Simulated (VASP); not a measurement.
# CeIn3 (Pm-3m) in VASP: single point with r2SCAN

Aim: the single point of CeIn3 with r2SCAN.

Everything below comes from runs of VASP 6.6.1. Logs are shortened: lines on timing, memory, paths and dates and some standing lists are left out, and cuts for length are marked.

## 1. The cell of the first run

The structure is cubic, space group Pm-3m (No. 221). The conventional cell has a = 4.726 Å, b = 4.726 Å, c = 4.726 Å, α = 90.00°, β = 90.00°, γ = 90.00°. Ce (site symmetry m-3m) has 12 In at 3.34 Å within 4.4 Å. In (site symmetry 4/mmm) has 4 Ce at 3.34 Å and 8 In at 3.34 Å within 4.4 Å.

## 2. Single point, r2SCAN

POSCAR reads:

```
CeIn3
1.0
    4.7264900000      0.0000000000      0.0000000000
    0.0000000000      4.7264900000      0.0000000000
    0.0000000000      0.0000000000      4.7264900000
Ce In
1 3
Direct
    0.0000000000      0.0000000000      0.0000000000
    0.0000000000      0.5000000000      0.5000000000
    0.5000000000      0.0000000000      0.5000000000
    0.5000000000      0.5000000000      0.0000000000
```

INCAR.step1 reads:

```
PREC = Accurate
ENCUT = 800
ISMEAR = -1
SIGMA = 0.0148
LREAL = F
LASPH = T
NELM = 200
NBANDS = 34
GGA = PE
ALGO = Normal
EDIFF = 1E-5
LWAVE = T
LCHARG = F
GGA_COMPAT = F
LMAXMIX = 6
```

INCAR.step2 reads:

```
PREC = Accurate
ENCUT = 800
EDIFF = 1E-6
ISMEAR = -1
SIGMA = 0.0148
LREAL = F
LASPH = T
NELM = 200
ALGO = Normal
ISIF = 2
LWAVE = F
LCHARG = F
METAGGA = R2SCAN
LMIXTAU = T
NBANDS = 34
ISTART = 1
GGA_COMPAT = F
LMAXMIX = 6
```

KPOINTS reads:

```
Automatic mesh
0
Gamma
  5 5 5
```

Potentials or basis: VASP PAW PBE potentials, release 64 (Ce, In_d).

Launch:

```sh
$ cat potpaw_PBE.64/Ce/POTCAR potpaw_PBE.64/In_d/POTCAR > POTCAR
$ cp INCAR.step1 INCAR
$ mpirun -np 1 vasp_std > vasp.out
$ cp INCAR.step2 INCAR
$ mpirun -np 1 vasp_std > vasp.out
```

OUTCAR:

```text
PREC = Accurate
   ENCUT = 800
   EDIFF = 1E-6
   ISMEAR = -1
   LREAL = F
   LASPH = T
   NELM = 200
   ISIF = 2
   METAGGA = R2SCAN
   ISTART = 1

 ion  position               nearest neighbor table
   1  0.000  0.000  0.000-   2 3.34   3 3.34   4 3.34   2 3.34   3 3.34   2 3.34   4 3.34   2 3.34
                             3 3.34   4 3.34   3 3.34   4 3.34
   2  0.000  0.500  0.500-   1 3.34   3 3.34   4 3.34   1 3.34   4 3.34   1 3.34   3 3.34   1 3.34
                             3 3.34   4 3.34   4 3.34   3 3.34
   3  0.500  0.000  0.500-   1 3.34   2 3.34   4 3.34   1 3.34   4 3.34   2 3.34   4 3.34   4 3.34
                             1 3.34   2 3.34   1 3.34   2 3.34
   4  0.500  0.500  0.000-   1 3.34   2 3.34   3 3.34   2 3.34   3 3.34   1 3.34   3 3.34   3 3.34
                             1 3.34   2 3.34   2 3.34   1 3.34

  LATTYP: Found a simple cubic cell.
 ALAT       =     4.7264900000

  Lattice vectors:

 A1 = (   4.7264900000,   0.0000000000,   0.0000000000)
 A2 = (   0.0000000000,   4.7264900000,   0.0000000000)
 A3 = (   0.0000000000,   0.0000000000,   4.7264900000)

Analysis of symmetry for initial positions (statically):
=====================================================================
 Subroutine PRICEL returns:
 Original cell was already a primitive cell.

 Routine SETGRP: Setting up the symmetry group for a
 simple cubic supercell.

 Subroutine GETGRP returns: Found 48 space group operations
 (whereof 48 operations were pure point group operations)
 out of a pool of 48 trial point group operations.

The static configuration has the point symmetry O_h .

Analysis of symmetry for dynamics (positions and initial velocities):
=====================================================================
 Subroutine PRICEL returns:
 Original cell was already a primitive cell.

 Routine SETGRP: Setting up the symmetry group for a
 simple cubic supercell.

 Subroutine GETGRP returns: Found 48 space group operations
 (whereof 48 operations were pure point group operations)
 out of a pool of 48 trial point group operations.

The dynamic configuration has the point symmetry O_h .

 Subroutine INISYM returns: Found 48 space group operations
 (whereof 48 operations are pure point group operations),
 and found     1 'primitive' translations

[... 81 lines left out ...]
   ENCUT  =  800.0 eV  58.80 Ry    7.67 a.u.  10.90 10.90 10.90*2*pi/ulx,y,z
   NELM   =    200;   NELMIN=  2; NELMDL=  0     # of ELM steps
   EDIFF  = 0.1E-05   stopping-criterion for ELM
   LREAL  =      F    real-space projection
   EDIFFG = 0.1E-04   stopping-criterion for IOM
   NSW    =      0    number of steps for IOM
   IBRION =     -1    ionic relax: 0-MD 1-quasi-New 2-CG
   NFREE  =      0    steps in history (QN), initial steepest desc. (CG)
   ISIF   =      2    stress and relaxation
   ISYM   =      2    0-nonsym 1-usesym 2-fastsym
   POTIM  = 0.5000    time-step for ionic-motion
   TEBEG  =    0.0;   TEEND  =   0.0 temperature during run
   PSTRESS=    0.0 pullay stress
   NELECT =      51.0000    total number of electrons
   NUPDOWN=      -1.0000    fix difference up-down
   EMIN   =  10.00;   EMAX   =-10.00  energy-range for DOS
   EFERMI =   0.00;   METHOD = LEGACY
   ISMEAR =    -1;   SIGMA  =   0.01  broadening in eV -4-tet -1-fermi 0-gaus
   EFERMI_NEDOS =   21; number of points for ismear=-14 and -15
   IALGO  =     38    algorithm
   IMIX   =      4    mixing-type and parameters
     AMIX     =   0.40;   BMIX     =  1.00
     AMIX_MAG =   1.60;   BMIX_MAG =  1.00
  volume/ion in A,a.u.               =      26.40       178.14
  Fermi-wavevector in a.u.,A,eV,Ry     =   1.284476  2.427309 22.447977  1.649880
  Thomas-Fermi vector in A             =   2.416668
   LORBIT       =      0    0 simple, 1 ext, 2 COOP (PROOUT), +10 PAW based schemes
   METAGGA = R2SCAN    functional components
   LHFCALC =     F    Hartree Fock is set to
   AEXX    =    0.0000 exact exchange contribution
   IVDW    =     0    specifies the selected vdW correction
   LEPSILON=     F    determine dielectric tensor
   LRPA    =     F    only Hartree local field effects (RPA)
 non-spin polarized calculation
  energy-cutoff  :      800.00
  volume of cell :      105.59
 maximum number of plane-waves:      5449
 NGX is ok and might be reduce to    48
   NGX = 21   NGY = 21   NGZ = 21

 number of electron      50.9999991 magnetization

 Free energy of the ion-electron system (eV)
  ---------------------------------------------------
  ext. energy  EPLUGINS =         0.00000000
  ---------------------------------------------------
  free energy    TOTEN  =      -100.56435386 eV

  energy without entropy =     -100.55650749  energy(sigma->0) =     -100.56043067

 E-fermi :   7.7749     XC(G=0): -11.3480

 val. band max:        7.7592104237   @ k =   0.4000   0.2000   0.0000
 cond. band min:       7.7839636462   @ k =   0.2000   0.2000   0.0000
 fundamental gap:      0.0247532225
 Fermi energy:         7.7749399257

 k-point     1 :       0.0000    0.0000    0.0000
  band No.  band energies     occupation
      1     -28.2925      2.00000
      2     -10.6028      2.00000
      3     -10.6028      2.00000
      4     -10.6028      2.00000
      5      -7.2674      2.00000
      6      -7.2674      2.00000
[... 359 lines left out ...]
     33       8.3807      0.00000
     34      11.2314      0.00000

------------------------ aborting loop because EDIFF is reached ----------------------------------------

  FORCE on cell =-STRESS in cart. coord.  units (eV):
  Direction    XX          YY          ZZ          XY          YZ          ZX
  --------------------------------------------------------------------------------------
  -------------------------------------------------------------------------------------
  Total       -1.3845053     -1.3845053     -1.3845053      0.0000000      0.0000000     -0.0000000
  in kB      -21.0082057    -21.0082057    -21.0082057      0.0000000      0.0000000     -0.0000000
  external PRESSURE =     -21.0082057 kB  Pullay stress =       0.0000000 kB

 VOLUME and BASIS-vectors are now :
 -----------------------------------------------------------------------------
  energy-cutoff  :      800.00
  volume of cell :      105.59
      direct lattice vectors                 reciprocal lattice vectors
     4.726490000  0.000000000  0.000000000     0.211573493  0.000000000  0.000000000
     0.000000000  4.726490000  0.000000000     0.000000000  0.211573493  0.000000000
     0.000000000  0.000000000  4.726490000     0.000000000  0.000000000  0.211573493

 POSITION                                       TOTAL-FORCE (eV/Angst)
 -----------------------------------------------------------------------------------
      0.00000      0.00000      0.00000         0.000000      0.000000      0.000000
      0.00000      2.36325      2.36325         0.000000      0.000000      0.000000
      2.36325      0.00000      2.36325         0.000000      0.000000      0.000000
      2.36325      2.36325      0.00000         0.000000      0.000000      0.000000
 -----------------------------------------------------------------------------------
    total drift:                                0.000000      0.000000     -0.000000

  FREE ENERGIE OF THE ION-ELECTRON SYSTEM (eV)
  ---------------------------------------------------
  free  energy   TOTEN  =      -100.5643538586 eV

  energy  without entropy=     -100.5565074892  energy(sigma->0) =     -100.56043067
```

Wall time 8 min (1 thread of Intel Xeon 8481C, shared host); peak memory 0.4 GiB.

What came out:

| Quantity | Value |
| --- | --- |
| Free energy | -100.5644 eV |
| Pressure | -2.1 GPa |
| Band gap on the k mesh | zero (an odd number of electrons rules out a gap without spin polarisation) |

Caveat: the PAW data sets were made with another functional, which shifts forces and pressure a little; spin-orbit coupling is left out, which moves the levels of the heavy elements; semilocal functionals describe open f shells poorly, which spoils levels, moments and volumes.

The gap in the log of VASP goes by the Fermi energy; the results here count the filled bands.